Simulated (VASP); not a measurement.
# Si (I4_1/amd) in VASP: a series of runs

Aim: see how the results for Si move with the level of theory and the settings. Levels: r2SCAN+D4, RPBE, LDA, revPBE+D3(BJ). Tasks: single point, relaxation of cell and atoms.

Program: VASP 6.6.1. These are calculated values, not measurements. Logs are shortened: lines on timing, memory, paths and dates and some standing lists are left out, and cuts for length are marked.

## 1. Starting point

Symmetry: I4_1/amd, No. 141, tetragonal system. Conventional cell: a = 4.798 Å, b = 4.798 Å, c = 2.614 Å, α = 90.00°, β = 90.00°, γ = 90.00°. Si (site symmetry -4m2) is surrounded by 6 Si at 2.49 to 2.61 Å.

This isn't the form of Si at room conditions, which is diamond.

## 2. Single point, r2SCAN+D4

POSCAR

```
Si
1.0
   -2.3991499628      2.3991499628      1.3072090073
    2.3991499628     -2.3991499628      1.3072090073
    2.3991499628      2.3991499628     -1.3072090073
Si
2
Direct
    0.2500000000      0.7500000000      0.5000000000
    0.5000000000      0.5000000000      0.0000000000
```

INCAR.step1

```
PREC = Accurate
ENCUT = 520
ISMEAR = -1
SIGMA = 0.1
LREAL = False
LASPH = True
NELM = 80
NBANDS = 11
GGA = PE
ALGO = Normal
EDIFF = 1E-4
LWAVE = True
LCHARG = False
```

INCAR.step2

```
PREC = Accurate
ENCUT = 520
EDIFF = 1E-6
ISMEAR = -1
SIGMA = 0.1
LREAL = False
LASPH = True
NELM = 80
ALGO = Normal
ISIF = 2
LWAVE = False
LCHARG = True
METAGGA = R2SCAN
LMIXTAU = True
IVDW = 13
VDW_S6 = 1.0
VDW_S8 = 0.6018749
VDW_A1 = 0.51559235
VDW_A2 = 5.77342911
LELF = True
LVHAR = True
NBANDS = 11
ISTART = 1
```

KPOINTS

```
regular mesh
0
Gamma
  12 12 12
```

Potentials or basis: VASP PAW PBE potentials, release 64 (Si).

Started as:

```bash
cat potpaw_PBE.64/Si/POTCAR > POTCAR
cp INCAR.step1 INCAR
mpirun -np 1 vasp_std > vasp.out
cp INCAR.step2 INCAR
mpirun -np 1 vasp_std > vasp.out
```

OUTCAR:

```text
PREC = Accurate
   ENCUT = 520
   EDIFF = 1E-6
   ISMEAR = -1
   LREAL = False
   LASPH = True
   NELM = 80
   ISIF = 2
   METAGGA = R2SCAN
   IVDW = 13
   ISTART = 1

 ion  position               nearest neighbor table
   1  0.250  0.750  0.500-   2 2.49   2 2.49   2 2.49   2 2.49   2 3.10   2 3.10   2 3.10   2 3.10

   2  0.500  0.500  0.000-   1 2.49   1 2.49   1 2.49   1 2.49   1 3.10   1 3.10   1 3.10   1 3.10

  LATTYP: Found a body centered tetragonal cell.
 ALAT       =     4.7982999256
 C/A-ratio  =     0.5448634006

  Lattice vectors:

 A1 = (  -2.3991499628,   2.3991499628,   1.3072090073)
 A2 = (   2.3991499628,  -2.3991499628,   1.3072090073)
 A3 = (   2.3991499628,   2.3991499628,  -1.3072090073)

Analysis of symmetry for initial positions (statically):
=====================================================================
 Subroutine PRICEL returns:
 Original cell was already a primitive cell.

 Routine SETGRP: Setting up the symmetry group for a
 body centered tetragonal supercell.

 Subroutine GETGRP returns: Found 16 space group operations
 (whereof  8 operations were pure point group operations)
 out of a pool of 16 trial point group operations.

The static configuration has the point symmetry D_2d.
 The point group associated with its full space group is D_4h.

Analysis of symmetry for dynamics (positions and initial velocities):
=====================================================================
 Subroutine PRICEL returns:
 Original cell was already a primitive cell.

 Routine SETGRP: Setting up the symmetry group for a
 body centered tetragonal supercell.

 Subroutine GETGRP returns: Found 16 space group operations
 (whereof  8 operations were pure point group operations)
 out of a pool of 16 trial point group operations.

The dynamic configuration has the point symmetry D_2d.
 The point group associated with its full space group is D_4h.

 Subroutine INISYM returns: Found 16 space group operations
 (whereof  8 operations are pure point group operations),
 and found     1 'primitive' translations

----------------------------------------------------------------------------------------

                                     Primitive cell

  volume of cell :      30.0968

  direct lattice vectors                    reciprocal lattice vectors
    -2.399149963  2.399149963  1.307209007     0.000000000  0.208407147  0.382494304
     2.399149963 -2.399149963  1.307209007     0.208407147  0.000000000  0.382494304
     2.399149963  2.399149963 -1.307209007     0.208407147  0.208407147  0.000000000

  length of vectors
     3.636019317  3.636019317  3.636019317     0.435586308  0.435586308  0.294732214

  position of ions in fractional coordinates (direct lattice)
     0.250000000  0.750000000  0.500000000
     0.500000000  0.500000000  0.000000000

  ion indices of the primitive-cell ions
   primitive index   ion index
                 1           1
                 2           2

----------------------------------------------------------------------------------------

 KPOINTS: regular mesh

Automatic generation of k-mesh.
 Grid dimensions read from file:
 generate k-points for:   12   12   12

 Generating k-lattice:

  Cartesian coordinates                     Fractional coordinates (reciprocal lattice)
     0.000000000  0.017367262  0.031874525     0.083333333  0.000000000 -0.000000000
     0.017367262  0.000000000  0.031874525     0.000000000  0.083333333 -0.000000000
     0.017367262  0.017367262  0.000000000     0.000000000  0.000000000  0.083333333

  Length of vectors
     0.036298859  0.036298859  0.024561018

  Shift w.r.t. Gamma in fractional coordinates (k-lattice)
     0.000000000  0.000000000  0.000000000

 Subroutine IBZKPT returns following result:
 ===========================================

 Found    163 irreducible k-points:

 Following reciprocal coordinates:
            Coordinates               Weight
  0.000000  0.000000  0.000000      1.000000
  0.083333  0.000000 -0.000000      8.000000
  0.166667  0.000000  0.000000      8.000000
  0.250000 -0.000000  0.000000      8.000000
  0.333333  0.000000 -0.000000      8.000000
  0.416667  0.000000  0.000000      8.000000
[... 16 lines left out ...]
  0.500000  0.166667  0.000000     16.000000
 -0.416667  0.166667  0.000000     16.000000
 [... further k-points ...]
   k-points           NKPTS =    163   k-points in BZ     NKDIM =    163   number of bands    NBANDS=     11
   number of dos      NEDOS =    301   number of ions     NIONS =      2
   total plane-waves  NPLWV =  21952
   dimension x,y,z NGX =    28 NGY =   28 NGZ =   28
   dimension x,y,z NGXF=    56 NGYF=   56 NGZF=   56
   ions per type =               2
   NGX,Y,Z   is equivalent  to a cutoff of  12.80, 12.80, 12.80 a.u.
   NGXF,Y,Z  is equivalent  to a cutoff of  25.60, 25.60, 25.60 a.u.
 SYSTEM =  unknown system
   PREC   = accura    normal or accurate (medium, high low for compatibility)
[... 67 lines left out ...]
      3       6.4967      2.00000
      4       7.1682      2.00000
      5      11.1249      0.00000
      6      17.3609      0.00000
      7      18.7389      0.00000
      8      18.7389      0.00000
      9      19.6566      0.00000
     10      20.0313      0.00000
     11      20.9257      0.00000

 k-point     2 :       0.0833    0.0000   -0.0000
  band No.  band energies     occupation
      1      -5.0882      2.00000
      2       5.9274      2.00000
      3       6.4363      2.00000
      4       8.0776      1.99999
      5      11.5537      0.00000
      6      16.2757      0.00000
      7      17.1550      0.00000
      8      18.5422      0.00000
      9      18.5432      0.00000
     10      19.8560      0.00000
     11      21.9690      0.00000

 k-point     3 :       0.1667    0.0000    0.0000
  band No.  band energies     occupation
      1      -4.4864      2.00000
      2       5.4653      2.00000
      3       6.3658      2.00000
      4       9.4777      0.49179
      5      12.6981      0.00000
      6      13.9727      0.00000
      7      14.5414      0.00000
      8      17.0081      0.00000
      9      17.2593      0.00000
     10      18.6832      0.00000
     11      20.9074      0.00000

 k-point     4 :       0.2500   -0.0000    0.0000
  band No.  band energies     occupation
      1      -3.4882      2.00000
      2       5.3513      2.00000
      3       6.4501      2.00000
      4       9.7882      0.02882
      5      12.0297      0.00000
      6      12.7279      0.00000
      7      13.9271      0.00000
      8      15.6512      0.00000
      9      15.7324      0.00000
     10      17.4476      0.00000
     11      21.3626      0.00000

 k-point     5 :       0.3333    0.0000   -0.0000
  band No.  band energies     occupation
      1      -2.1019      2.00000
      2       5.5444      2.00000
      3       6.7598      2.00000
      4       7.2228      2.00000
      5      10.4145      0.00006
      6      12.7256      0.00000
      7      14.0140      0.00000
      8      14.8644      0.00000
      9      16.6501      0.00000
     10      17.0870      0.00000
     11      22.3987      0.00000
[... 211 lines left out ...]
 k-point    21 :       0.3333    0.1667   -0.0000
  band No.  band energies     occupation
      1       1.0454      2.00000
      2       3.2541      2.00000
      3       5.2147      2.00000
      4       6.9970      2.00000
      5       9.5046      0.39895
      6      11.6669      0.00000
      7      12.8073      0.00000
      8      16.0212      0.00000
      9      17.8979      0.00000
     10      20.9942      0.00000
     11      22.0742      0.00000

 k-point    22 :       0.4167    0.1667    0.0000
  band No.  band energies     occupation
      1       0.8699      2.00000
      2       3.3236      2.00000
      3       4.1806      2.00000
      4       7.5678      2.00000
      5       9.1355      1.81794
      6      11.7986      0.00000
      7      13.5745      0.00000
      8      17.1589      0.00000
      9      18.9058      0.00000
     10      20.4431      0.00000
     11      22.6949      0.00000

 k-point    23 :       0.5000    0.1667    0.0000
  band No.  band energies     occupation
      1      -1.0304      2.00000
      2       3.1104      2.00000
      3       6.1272      2.00000
      4       7.3369      2.00000
      5       9.9835      0.00414
      6      12.3246      0.00000
      7      14.7186      0.00000
      8      16.0843      0.00000
      9      18.6275      0.00000
     10      20.9378      0.00000
     11      21.1152      0.00000

 k-point    24 :      -0.4167    0.1667    0.0000
  band No.  band energies     occupation
      1      -2.5850      2.00000
      2       2.6638      2.00000
      3       6.8551      2.00000
      4       9.0588      1.91112
      5      11.2898      0.00000
      6      13.3234      0.00000
      7      13.7298      0.00000
      8      16.6379      0.00000
      9      18.0823      0.00000
     10      19.4041      0.00000
     11      20.8358      0.00000

 [... further k-points ...]

------------------------ aborting loop because EDIFF is reached ----------------------------------------

  DFT-D4 for vdW energy calculation

  Edisp (eV):   -0.30685

  FORCE on cell =-STRESS in cart. coord.  units (eV):
  Direction    XX          YY          ZZ          XY          YZ          ZX
  --------------------------------------------------------------------------------------
  -------------------------------------------------------------------------------------
  Total      -0.02893    -0.02893    -0.00528     0.00000     0.00000     0.00000
  in kB      -1.54014    -1.54014    -0.28129     0.00000     0.00000     0.00000
  external pressure =       -1.12 kB  Pullay stress =        0.00 kB

 VOLUME and BASIS-vectors are now :
 -----------------------------------------------------------------------------
  energy-cutoff  :      520.00
  volume of cell :       30.10
      direct lattice vectors                 reciprocal lattice vectors
    -2.399149963  2.399149963  1.307209007     0.000000000  0.208407147  0.382494304
     2.399149963 -2.399149963  1.307209007     0.208407147  0.000000000  0.382494304
     2.399149963  2.399149963 -1.307209007     0.208407147  0.208407147  0.000000000

 POSITION                                       TOTAL-FORCE (eV/Angst)
 -----------------------------------------------------------------------------------
      2.39915      0.00000      0.65360         0.000000      0.000000      0.000000
      0.00000      0.00000      1.30721        -0.000000     -0.000000     -0.000000
 -----------------------------------------------------------------------------------
    total drift:                                0.000000      0.000000      0.000000

  FREE ENERGIE OF THE ION-ELECTRON SYSTEM (eV)
  ---------------------------------------------------
  free  energy   TOTEN  =       -17.0010292583 eV

  energy  without entropy=      -16.9805478771  energy(sigma->0) =      -16.99078857
```

Wall time 2.4 min (1 thread of Intel Xeon Platinum 8259CL at 2.50GHz (Skylake/Cascade Lake), shared host); peak memory 0.18 GiB.

Results:

```
Free energy                : -17.0010 eV
Pressure                   : -0.1 GPa
Band gap on the k mesh     : none (metal or under the smearing width)
Dispersion energy per atom : -0.153 eV
```

Levels at points of the mesh, in eV from the Fermi level:
| k point | band 2 | band 3 | band 4 | band 5 | band 6 | band 7 |
| --- | --- | --- | --- | --- | --- | --- |
| (0.00, 0.00, 0.00) | -2.87 | -2.87 | -2.20 | 1.76 | 8.00 | 9.37 |
| (0.50, 0.00, 0.00) | -7.19 | -2.42 | -1.83 | -1.53 | 1.25 | 4.82 |
| (0.50, 0.50, 0.00) | -11.39 | 0.13 | 0.13 | 2.66 | 2.66 | 9.31 |
| (0.50, 0.50, 0.50) | -8.91 | -7.27 | -7.27 | 6.49 | 6.49 | 13.76 |

Caveat: the PAW data sets were made with another functional, which shifts forces and pressure a little; pairwise dispersion overbinds metals, which lowers pressure and volume.

## 3. Relaxation of cell and atoms, RPBE

This run uses another cell than the first one, of 14.95 Å³/atom, 0.993 times its volume.

INCAR

```
SYSTEM = Si
PREC = Accurate
ENCUT = 600
EDIFF = 1E-6
ISMEAR = -1
SIGMA = 0.1
LREAL = .False.
LASPH = .True.
NELM = 100
ALGO = Normal
ISIF = 3
LWAVE = .False.
LCHARG = .False.
GGA = RP
IBRION = 2
NSW = 80
EDIFFG = -0.01
```

KPOINTS

```
Automatic mesh
0
Gamma
  12 12 12
  0 0 0
```

POSCAR

```
Si
1.0
   -2.3713700000      2.3713700000      1.3292700000
    2.3713700000     -2.3713700000      1.3292700000
    2.3713700000      2.3713700000     -1.3292700000
Si
2
Direct
    0.2500000000      0.7500000000      0.5000000000
    0.5000000000      0.5000000000      0.0000000000
```

Potentials or basis: VASP PAW PBE potentials, release 64 (Si).

Started as:

```bash
cat potpaw_PBE.64/Si/POTCAR > POTCAR
mpirun -np 1 vasp_std > vasp.out
```

Wall time 2.5 min (1 thread of Intel Xeon Platinum 8259CL at 2.50GHz (Skylake/Cascade Lake), shared host); peak memory 0.19 GiB.

Results (log left out):

* Free energy: -9.6946 eV
* Relaxed volume: 15.50 Å³/atom
* Relaxed cell: a = 3.672 Å, b = 3.672 Å, c = 3.672 Å, α = 97.43°, β = 97.43°, γ = 137.86°
* Space group after relaxing (to 0.05 Å): I4_1/amd (No. 141)
* Energy gained by relaxing: 11.7 meV/atom
* Ionic steps: 8
* Pressure after relaxing: 0.0 GPa
* Band gap on the k mesh: none (metal or under the smearing width)

The path:
```tsv
step	energy change (eV)	largest force (eV/Å)	pressure (GPa)	volume (Å³)
1	0.0000	0.0000	4.50	29.90
2	-0.0167	0.0000	-2.29	31.75
3	-0.0204	0.0000	-0.45	31.18
4	-0.0229	0.0000	-0.32	31.11
5	-0.0233	0.0000	-0.24	31.07
6	-0.0233	0.0000	-0.24	31.07
7	-0.0233	0.0000	0.12	30.97
8	-0.0233	0.0000	0.00	31.00
```

Final structure:
```
CELL_PARAMETERS angstrom
-2.42309 2.42309 1.32014
2.42309 -2.42309 1.32014
2.42309 2.42309 -1.32014
ATOMIC_POSITIONS crystal
Si 0.25000 0.75000 0.50000
Si 0.50000 0.50000 0.00000
```

Levels at points of the mesh, in eV from the Fermi level:
| k point | band 1 | band 2 | band 3 | band 4 | band 5 | band 6 | band 7 | band 8 |
| --- | --- | --- | --- | --- | --- | --- | --- | --- |
| (0.00, 0.00, 0.00) | -13.63 | -2.56 | -2.56 | -2.28 | 1.54 | 7.49 | 8.65 | 8.65 |
| (0.50, 0.00, 0.00) | -7.45 | -6.65 | -2.18 | -1.65 | -1.56 | 1.15 | 4.38 | 5.34 |
| (0.50, 0.50, 0.00) | -10.60 | -10.60 | 0.21 | 0.21 | 2.34 | 2.34 | 8.51 | 8.51 |
| (0.50, 0.50, 0.50) | -8.34 | -8.34 | -6.72 | -6.72 | 6.01 | 6.01 | 12.57 | 12.57 |

Caveat: the PAW data sets were made with another functional, which shifts forces and pressure a little.

## 4. Relaxation of cell and atoms, LDA

This run uses another cell than the first one, of 14.95 Å³/atom, 0.993 times its volume.

INCAR

```
SYSTEM = Si
PREC = Accurate
ENCUT = 600
EDIFF = 1E-6
ISMEAR = -1
SIGMA = 0.1
LREAL = .FALSE.
LASPH = .TRUE.
NELM = 100
ALGO = Normal
ISIF = 3
LWAVE = .FALSE.
LCHARG = .FALSE.
GGA = CA
IBRION = 2
NSW = 80
EDIFFG = -0.01
```

KPOINTS

```
Automatic mesh
0
G
  12 12 12
  0 0 0
```

POSCAR is that of step 3.

Potentials or basis: VASP PAW LDA potentials, release 64 (Si).

Started as:

```bash
cat potpaw_LDA.64/Si/POTCAR > POTCAR
mpirun -np 1 vasp_std > vasp.out
```

It took 2.5 min on 1 thread of Intel Xeon Platinum 8259CL at 2.50GHz (Skylake/Cascade Lake), shared host; peak memory 0.17 GiB.

The run converged. Its results:

| Quantity | Value |
| --- | --- |
| Free energy | -11.5182 eV |
| Relaxed volume | 14.83 Å³/atom |
| Relaxed cell | a = 3.620 Å, b = 3.620 Å, c = 3.620 Å, α = 97.40°, β = 97.40°, γ = 137.95° |
| Space group after relaxing (to 0.05 Å) | I4_1/amd (No. 141) |
| Energy gained by relaxing | 4.6 meV/atom |
| Ionic steps | 7 |
| Pressure after relaxing | 0.0 GPa |
| Band gap on the k mesh | none (metal or under the smearing width) |

The path:
```tsv
step	energy change (eV)	largest force (eV/Å)	pressure (GPa)	volume (Å³)
1	0.0000	0.0000	-0.63	29.90
2	-0.0068	0.0000	0.19	29.64
3	-0.0086	0.0000	0.74	29.48
4	-0.0086	0.0000	0.82	29.45
5	-0.0088	0.0000	-0.44	29.76
6	-0.0092	0.0000	0.11	29.62
7	-0.0092	0.0000	0.00	29.65
```

Final structure:
```yaml
crystal:
  lattice:
    - [-2.38913, 2.38913, 1.29878]
    - [2.38913, -2.38913, 1.29878]
    - [2.38913, 2.38913, -1.29878]
  atoms:
    - { symbol: Si, position: [0.25000, 0.75000, 0.50000] }
    - { symbol: Si, position: [0.50000, 0.50000, 0.00000] }
```

Levels at points of the mesh, in eV from the Fermi level:
```
           k point  band 1  band 2  band 3  band 4  band 5  band 6  band 7  band 8
(0.00, 0.00, 0.00)  -13.96   -2.64   -2.64   -2.24    1.42    7.68    8.84    8.84
(0.50, 0.00, 0.00)   -7.55   -6.84   -2.24   -1.69   -1.51    1.07    4.50    5.47
(0.50, 0.50, 0.00)  -10.86  -10.86    0.19    0.19    2.37    2.37    8.75    8.75
(0.50, 0.50, 0.50)   -8.49   -8.49   -6.95   -6.95    6.19    6.19   12.85   12.85
```

## 5. Relaxation of cell and atoms, revPBE+D3(BJ)

This run uses another cell than the first one, of 14.95 Å³/atom, 0.993 times its volume.

INCAR

```
PREC = Accurate
ENCUT = 600
EDIFF = 1E-6
ISMEAR = -1
SIGMA = 0.1
LREAL = F
LASPH = T
NELM = 100
ALGO = Normal
ISIF = 3
LWAVE = F
LCHARG = F
GGA = RE
IVDW = 12
IBRION = 2
NSW = 80
EDIFFG = -0.01
```

KPOINTS

```
Automatic mesh
0
Gamma
  12 12 12
```

POSCAR is that of step 4.

Potentials or basis: VASP PAW PBE potentials, release 64 (Si).

Started as:

```bash
cat potpaw_PBE.64/Si/POTCAR > POTCAR
mpirun -np 1 vasp_std > vasp.out
```

Wall time 2.5 min (1 thread of Intel Xeon Platinum 8259CL at 2.50GHz (Skylake/Cascade Lake), shared host); peak memory 0.2 GiB.

Results (log left out):

```
Free energy                            : -11.4587 eV
Relaxed volume                         : 14.34 Å³/atom
Relaxed cell                           : a = 3.582 Å, b = 3.582 Å, c = 3.582 Å, α = 97.36°, β = 97.36°, γ = 138.06°
Space group after relaxing (to 0.05 Å) : I4_1/amd (No. 141)
Energy gained by relaxing              : 14.4 meV/atom
Ionic steps                            : 7
Pressure after relaxing                : 0.0 GPa
Band gap on the k mesh                 : none (metal or under the smearing width)
Dispersion energy per atom             : -0.850 eV
```

The path:
```tsv
step	energy change (eV)	largest force (eV/Å)	pressure (GPa)	volume (Å³)
1	0.0000	0.0000	-4.47	29.90
2	-0.0205	0.0000	2.79	28.13
3	-0.0231	0.0000	0.83	28.55
4	-0.0285	0.0000	0.61	28.55
5	-0.0286	0.0000	0.61	28.55
6	-0.0287	0.0000	-0.34	28.76
7	-0.0288	0.0000	0.01	28.68
```

Final structure:
```xyz
2
Lattice="-2.3651 2.3651 1.2818 2.3651 -2.3651 1.2818 2.3651 2.3651 -1.2818" Properties=species:S:1:pos:R:3 pbc="T T T"
Si    2.3651    0.0000    0.6409
Si    0.0000    0.0000    1.2818
```

Levels at points of the mesh, in eV from the Fermi level:
```csv
k point,band 2,band 3,band 4,band 5,band 6,band 7
"(0.00, 0.00, 0.00)",-2.76,-2.76,-2.10,1.19,7.74,9.25
"(0.50, 0.00, 0.00)",-7.05,-2.31,-1.74,-1.38,0.91,4.73
"(0.50, 0.50, 0.00)",-11.13,0.14,0.14,2.42,2.42,9.24
"(0.50, 0.50, 0.50)",-8.63,-7.24,-7.24,6.41,6.41,13.57
```

Caveat: the PAW data sets were made with another functional, which shifts forces and pressure a little; pairwise dispersion overbinds metals, which lowers pressure and volume.

## 6. The runs side by side

```tsv
task	level	potentials or basis	cell	cutoff (eV)	gap on the mesh (eV)	pressure (GPa)	relaxed volume (Å³/atom)
single point	r2SCAN+D4	VASP PAW PBE potentials, release 64 (Si)	I4_1/amd, 15.05 Å³/atom	520	none	-0.1	-
relaxation of cell and atoms	RPBE	VASP PAW PBE potentials, release 64 (Si)	relaxed	600	none	0.0	15.50
relaxation of cell and atoms	LDA	VASP PAW LDA potentials, release 64 (Si)	relaxed	600	none	0.0	14.83
relaxation of cell and atoms	revPBE+D3(BJ)	VASP PAW PBE potentials, release 64 (Si)	relaxed	600	none	0.0	14.34
```

Alike in all rows: no spin polarisation; k mesh 12 × 12 × 12; smearing fermi-dirac 0.1 eV.

Caveats: the PAW data sets were made with another functional, which shifts forces and pressure a little (some runs); pairwise dispersion overbinds metals, which lowers pressure and volume (some runs).

Absolute energies hang on the potentials; compare differences alone.
